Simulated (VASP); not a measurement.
# BiPd (P6_3/mmc) in VASP: a series of runs

BiPd is run at these levels: PBEsol; tasks: electric field gradients.

All numbers are computed with VASP 6.6.1; they aren't measurements. Logs are shortened: lines on timing, memory, paths and dates and some standing lists are left out, and cuts for length are marked.

## Step 1: The cell of the first run

The structure is hexagonal, space group P6_3/mmc (No. 194). Conventional cell: a = 4.216 Å, b = 4.216 Å, c = 5.671 Å, α = 90.00°, β = 90.00°, γ = 120.00°. Within 3.8 Å of Bi (site symmetry -6m2) lie 6 Pd at 2.82 Å and 6 Bi at 3.74 Å. Pd (site symmetry -3m) has 6 Bi at 2.82 Å and 2 Pd at 2.84 Å within 3.7 Å.

## Step 2: Electric field gradients, PBEsol (21.82 Å³/atom)

Contents of INCAR:

```
PREC     = Accurate       # precision mode
ENCUT    = 520            # plane-wave cutoff, eV
EDIFF    = 1E-8           # SCF threshold, eV
ISMEAR   = -1             # smearing method
SIGMA    = 0.03           # smearing width, eV
LREAL    = F              # projectors in reciprocal space
LASPH    = T              # aspherical terms in the spheres
NELM     = 60             # most SCF steps
ALGO     = Normal         # electronic algorithm
ISIF     = 2              # what is computed and relaxed
LWAVE    = F              # write WAVECAR
LCHARG   = F              # write CHGCAR
GGA      = PS             # functional
LEFG     = T            
NBANDS   = 33             # bands
```

Contents of KPOINTS:

```
regular mesh
0
Gamma
  9 9 6
```

Contents of POSCAR:

```
BiPd
1.0
    4.2158538342      0.0000000000      0.0000000000
   -2.1079269171      3.6510365191      0.0000000000
    0.0000000000      0.0000000000      5.6709697575
Bi Pd
2 2
Direct
    0.3333333333      0.6666666667      0.2500000000
    0.6666666667      0.3333333333      0.7500000000
    0.0000000000      0.0000000000      0.0000000000
    0.0000000000      0.0000000000      0.5000000000
```

Potentials or basis: VASP PAW PBE potentials, release 64 (Bi_d, Pd).

Started as:

```console
> cat potpaw_PBE.64/Bi_d/POTCAR potpaw_PBE.64/Pd/POTCAR > POTCAR
> mpirun -np 1 vasp_std > vasp.out
```

OUTCAR:

```text
PREC = Accurate
   ENCUT = 520
   EDIFF = 1E-8
   ISMEAR = -1
   LREAL = F
   LASPH = T
   NELM = 60
   ISIF = 2
   GGA = PS

 ion  position               nearest neighbor table
   1  0.333  0.667  0.250-   3 2.82   4 2.82   3 2.82   4 2.82   3 2.82   4 2.82   2 3.74   2 3.74
                             2 3.74   2 3.74   2 3.74   2 3.74
   2  0.667  0.333  0.750-   3 2.82   4 2.82   3 2.82   4 2.82   3 2.82   4 2.82   1 3.74   1 3.74
                             1 3.74   1 3.74   1 3.74   1 3.74
   3  0.000  0.000  0.000-   1 2.82   2 2.82   2 2.82   1 2.82   2 2.82   1 2.82   4 2.84   4 2.84

   4  0.000  0.000  0.500-   1 2.82   2 2.82   2 2.82   1 2.82   2 2.82   1 2.82   3 2.84   3 2.84

  LATTYP: Found a hexagonal cell.
 ALAT       =     4.2158538342
 C/A-ratio  =     1.3451533143

  Lattice vectors:

 A1 = (   4.2158538342,   0.0000000000,   0.0000000000)
 A2 = (  -2.1079269171,   3.6510365191,   0.0000000000)
 A3 = (   0.0000000000,   0.0000000000,   5.6709697575)

Analysis of symmetry for initial positions (statically):
=====================================================================
 Subroutine PRICEL returns:
 Original cell was already a primitive cell.

 Routine SETGRP: Setting up the symmetry group for a
 hexagonal supercell.

 Subroutine GETGRP returns: Found 24 space group operations
 (whereof 12 operations were pure point group operations)
 out of a pool of 24 trial point group operations.

The static configuration has the point symmetry D_3d.
 The point group associated with its full space group is D_6h.

Analysis of symmetry for dynamics (positions and initial velocities):
=====================================================================
 Subroutine PRICEL returns:
 Original cell was already a primitive cell.

 Routine SETGRP: Setting up the symmetry group for a
 hexagonal supercell.

 Subroutine GETGRP returns: Found 24 space group operations
 (whereof 12 operations were pure point group operations)
 out of a pool of 24 trial point group operations.

The dynamic configuration has the point symmetry D_3d.
 The point group associated with its full space group is D_6h.

 Subroutine INISYM returns: Found 24 space group operations
 (whereof 12 operations are pure point group operations),
 and found     1 'primitive' translations

----------------------------------------------------------------------------------------

                                     Primitive cell

  volume of cell :      87.2889

  direct lattice vectors                    reciprocal lattice vectors
     4.215853834  0.000000000  0.000000000     0.237199874  0.136947411  0.000000000
    -2.107926917  3.651036519  0.000000000     0.000000000  0.273894823  0.000000000
     0.000000000  0.000000000  5.670969757     0.000000000  0.000000000  0.176336684

  length of vectors
     4.215853834  4.215853834  5.670969757     0.273894823  0.273894823  0.176336684

  position of ions in fractional coordinates (direct lattice)
     0.333333333  0.666666667  0.250000000
     0.666666667  0.333333333  0.750000000
     0.000000000  0.000000000  0.000000000
     0.000000000  0.000000000  0.500000000

  ion indices of the primitive-cell ions
   primitive index   ion index
                 1           1
                 2           2
                 3           3
                 4           4

----------------------------------------------------------------------------------------

 KPOINTS: regular mesh

Automatic generation of k-mesh.
 Grid dimensions read from file:
 generate k-points for:    9    9    6

 Generating k-lattice:

  Cartesian coordinates                     Fractional coordinates (reciprocal lattice)
     0.026355542  0.015216379  0.000000000     0.111111111  0.000000000  0.000000000
     0.000000000  0.030432758  0.000000000     0.000000000  0.111111111  0.000000000
     0.000000000  0.000000000  0.029389447     0.000000000  0.000000000  0.166666667

  Length of vectors
     0.030432758  0.030432758  0.029389447

  Shift w.r.t. Gamma in fractional coordinates (k-lattice)
     0.000000000  0.000000000  0.000000000

 Subroutine IBZKPT returns following result:
 ===========================================

 Found     48 irreducible k-points:

 Following reciprocal coordinates:
            Coordinates               Weight
  0.000000  0.000000  0.000000      1.000000
  0.111111  0.000000  0.000000      6.000000
  0.222222  0.000000  0.000000      6.000000
  0.333333  0.000000  0.000000      6.000000
  0.444444  0.000000  0.000000      6.000000
  0.111111  0.111111  0.000000      6.000000
[... 16 lines left out ...]
  0.333333  0.222222  0.166667     24.000000
  0.333333  0.333333  0.166667      4.000000
 [... further k-points ...]
   k-points           NKPTS =     48   k-points in BZ     NKDIM =     48   number of bands    NBANDS=     33
   number of dos      NEDOS =    301   number of ions     NIONS =      4
   total plane-waves  NPLWV =  43008
   dimension x,y,z NGX =    32 NGY =   32 NGZ =   42
   dimension x,y,z NGXF=    64 NGYF=   64 NGZF=   84
   ions per type =               2   2
   NGX,Y,Z   is equivalent  to a cutoff of  12.62, 12.62, 12.31 a.u.
   NGXF,Y,Z  is equivalent  to a cutoff of  25.24, 25.24, 24.62 a.u.
 SYSTEM =  unknown system
   PREC   = accura    normal or accurate (medium, high low for compatibility)
   ISTART =      0    job   : 0-new  1-cont  2-samecut
   ICHARG =      2    charge: 1-file 2-atom 10-const
   ISPIN  =      1    spin polarized calculation?
   LNONCOLLINEAR =      F non collinear calculations
   LSORBIT =      F    spin-orbit coupling
   LASPH  =      T    aspherical Exc in radial PAW
   ENCUT  =  520.0 eV  38.22 Ry    6.18 a.u.   7.84  7.84 10.54*2*pi/ulx,y,z
   NELM   =     60;   NELMIN=  2; NELMDL= -5     # of ELM steps
   EDIFF  = 0.1E-07   stopping-criterion for ELM
   LREAL  =      F    real-space projection
   EDIFFG = 0.1E-06   stopping-criterion for IOM
   NSW    =      0    number of steps for IOM
   IBRION =     -1    ionic relax: 0-MD 1-quasi-New 2-CG
   NFREE  =      0    steps in history (QN), initial steepest desc. (CG)
   ISIF   =      2    stress and relaxation
   ISYM   =      2    0-nonsym 1-usesym 2-fastsym
   POTIM  = 0.5000    time-step for ionic-motion
   TEBEG  =    0.0;   TEEND  =   0.0 temperature during run
   PSTRESS=    0.0 pullay stress
   NELECT =      50.0000    total number of electrons
   NUPDOWN=      -1.0000    fix difference up-down
   EMIN   =  10.00;   EMAX   =-10.00  energy-range for DOS
   EFERMI =   0.00;   METHOD = LEGACY
   ISMEAR =    -1;   SIGMA  =   0.03  broadening in eV -4-tet -1-fermi 0-gaus
   EFERMI_NEDOS =   21; number of points for ismear=-14 and -15
   IALGO  =     38    algorithm
   IMIX   =      4    mixing-type and parameters
     AMIX     =   0.40;   BMIX     =  1.00
     AMIX_MAG =   1.60;   BMIX_MAG =  1.00
  volume/ion in A,a.u.               =      21.82       147.26
  Fermi-wavevector in a.u.,A,eV,Ry     =   1.359602  2.569275 25.150611  1.848518
  Thomas-Fermi vector in A             =   2.486336
   LORBIT       =      0    0 simple, 1 ext, 2 COOP (PROOUT), +10 PAW based schemes
   GGA     = PS    functional components
   LHFCALC =     F    Hartree Fock is set to
   AEXX    =    0.0000 exact exchange contribution
   IVDW    =     0    specifies the selected vdW correction
   LEPSILON=     F    determine dielectric tensor
   LRPA    =     F    only Hartree local field effects (RPA)
 non-spin polarized calculation
  energy-cutoff  :      520.00
  volume of cell :       87.29
 maximum number of plane-waves:      2382
 NGX is ok and might be reduce to    32
   NGX = 15   NGY = 15   NGZ = 21

 number of electron      49.9999993 magnetization

 Free energy of the ion-electron system (eV)
  ---------------------------------------------------
  ext. energy  EPLUGINS =         0.00000000
  ---------------------------------------------------
  free energy    TOTEN  =       -21.80526458 eV

  energy without entropy =      -21.79599334  energy(sigma->0) =      -21.80062896

 E-fermi :   9.0291     XC(G=0): -11.5726

 val. band max:        9.0220537217   @ k =   0.4444   0.1111   0.1667
 cond. band min:       9.0505454642   @ k =   0.2222   0.0000   0.1667
 fundamental gap:      0.0284917425
 Fermi energy:         9.0291492316

 k-point     1 :       0.0000    0.0000    0.0000
  band No.  band energies     occupation
      1     -13.7880      2.00000
      2     -13.7880      2.00000
      3     -13.7430      2.00000
      4     -13.7426      2.00000
      5     -13.7426      2.00000
      6     -13.7340      2.00000
[... 25 lines left out ...]
     32      15.3324      0.00000
     33      17.1867      0.00000

 k-point     2 :       0.1111    0.0000    0.0000
  band No.  band energies     occupation
      1     -13.7878      2.00000
      2     -13.7849      2.00000
      3     -13.7499      2.00000
      4     -13.7396      2.00000
      5     -13.7395      2.00000
      6     -13.7325      2.00000
[... 25 lines left out ...]
     32      15.8261      0.00000
     33      16.3507      0.00000
[... 754 lines left out ...]
     32      17.3286      0.00000
     33      18.2782      0.00000

 k-point    24 :       0.3333    0.3333    0.1667
  band No.  band energies     occupation
      1     -13.8008      2.00000
      2     -13.7579      2.00000
      3     -13.7579      2.00000
      4     -13.7369      2.00000
      5     -13.7358      2.00000
      6     -13.7358      2.00000
[... 25 lines left out ...]
     32      17.5211      0.00000
     33      18.3268      0.00000

 [... further k-points ...]

------------------------ aborting loop because EDIFF is reached ----------------------------------------

  FORCE on cell =-STRESS in cart. coord.  units (eV):
  Direction    XX          YY          ZZ          XY          YZ          ZX
  --------------------------------------------------------------------------------------
  -------------------------------------------------------------------------------------
  Total        0.8781777      0.8781777      0.3749663     -0.0000000      0.0000000      0.0000000
  in kB       16.1188455     16.1188455      6.8824617     -0.0000000      0.0000000      0.0000000
  external PRESSURE =      13.0400509 kB  Pullay stress =       0.0000000 kB

 VOLUME and BASIS-vectors are now :
 -----------------------------------------------------------------------------
  energy-cutoff  :      520.00
  volume of cell :       87.29
      direct lattice vectors                 reciprocal lattice vectors
     4.215853834  0.000000000  0.000000000     0.237199874  0.136947411  0.000000000
    -2.107926917  3.651036519  0.000000000     0.000000000  0.273894823  0.000000000
     0.000000000  0.000000000  5.670969757     0.000000000  0.000000000  0.176336684

 POSITION                                       TOTAL-FORCE (eV/Angst)
 -----------------------------------------------------------------------------------
     -0.00000      2.43402      1.41774        -0.000000     -0.000000      0.000000
      2.10793      1.21701      4.25323         0.000000      0.000000      0.000000
      0.00000      0.00000      0.00000        -0.000000     -0.000000      0.000000
      0.00000      0.00000      2.83548        -0.000000     -0.000000      0.000000
 -----------------------------------------------------------------------------------
    total drift:                               -0.000000      0.000000      0.000000

  FREE ENERGIE OF THE ION-ELECTRON SYSTEM (eV)
  ---------------------------------------------------
  free  energy   TOTEN  =       -21.8052645772 eV

  energy  without entropy=      -21.7959933444  energy(sigma->0) =      -21.80062896

 Electric field gradients (V/A^2)
---------------------------------------------------------------------
 ion       V_xx      V_yy      V_zz      V_xy      V_xz      V_yz
---------------------------------------------------------------------
   1     -37.578   -37.578    75.157     0.000     0.000    -0.000
   2     -37.578   -37.578    75.157     0.000    -0.000     0.000
   3      24.620    24.620   -49.240    -0.000    -0.000     0.000
   4      24.620    24.620   -49.240    -0.000     0.000    -0.000
---------------------------------------------------------------------

 Electric field gradients after diagonalization (V/A^2)
 (convention: |V_zz| > |V_xx| > |V_yy|)
----------------------------------------------------------------------
 ion       V_xx      V_yy      V_zz     asymmetry (V_yy - V_xx)/ V_zz
----------------------------------------------------------------------
   1     -37.579   -37.578    75.157       0.000
   2     -37.579   -37.578    75.157       0.000
   3      24.620    24.620   -49.240       0.000
   4      24.620    24.620   -49.240       0.000
----------------------------------------------------------------------

           NMR quadrupolar parameters

 Cq : quadrupolar parameter    Cq=e*Q*V_zz/h
 eta: asymmetry parameters     (V_yy - V_xx)/ V_zz
 Q  : nuclear electric quadrupole moment in mb (millibarn)
----------------------------------------------------------------------
 ion       Cq(MHz)       eta       Q (mb)
----------------------------------------------------------------------
   1       0.182       0.000       1.000
   2       0.182       0.000       1.000
   3      -0.119       0.000       1.000
   4      -0.119       0.000       1.000
----------------------------------------------------------------------
```

Run time: 64 s. Hardware: 1 thread of Intel Xeon 6975P-C (Granite Rapids), shared host; peak memory 0.27 GiB.

Results:

```
Free energy                             : -21.8053 eV
Pressure                                : 1.3 GPa
Band gap on the k mesh                  : zero (bands 25 and 26 overlap by 4.03 eV)
Largest electric field gradient by atom : Bi +75.2; Pd -49.2 V/Å²
```

Electric field gradients, principal values (V/Å²):
| atom | least | middle | greatest (by size) |
| --- | --- | --- | --- |
| 1 Bi | -37.578 | -37.579 | 75.157 |
| 2 Bi | -37.578 | -37.579 | 75.157 |
| 3 Pd | 24.620 | 24.620 | -49.240 |
| 4 Pd | 24.620 | 24.620 | -49.240 |

Caveat: without QUAD_EFG the Cq values of the log hold for a quadrupole moment of 1 mb, not for the nuclei; the PAW data sets were made with another functional, which shifts forces and pressure a little; spin-orbit coupling is left out, which moves the levels of the heavy elements.

(Continued in part 2 of 3.)

The gap in the log of VASP goes by the Fermi energy; the results here count the filled bands.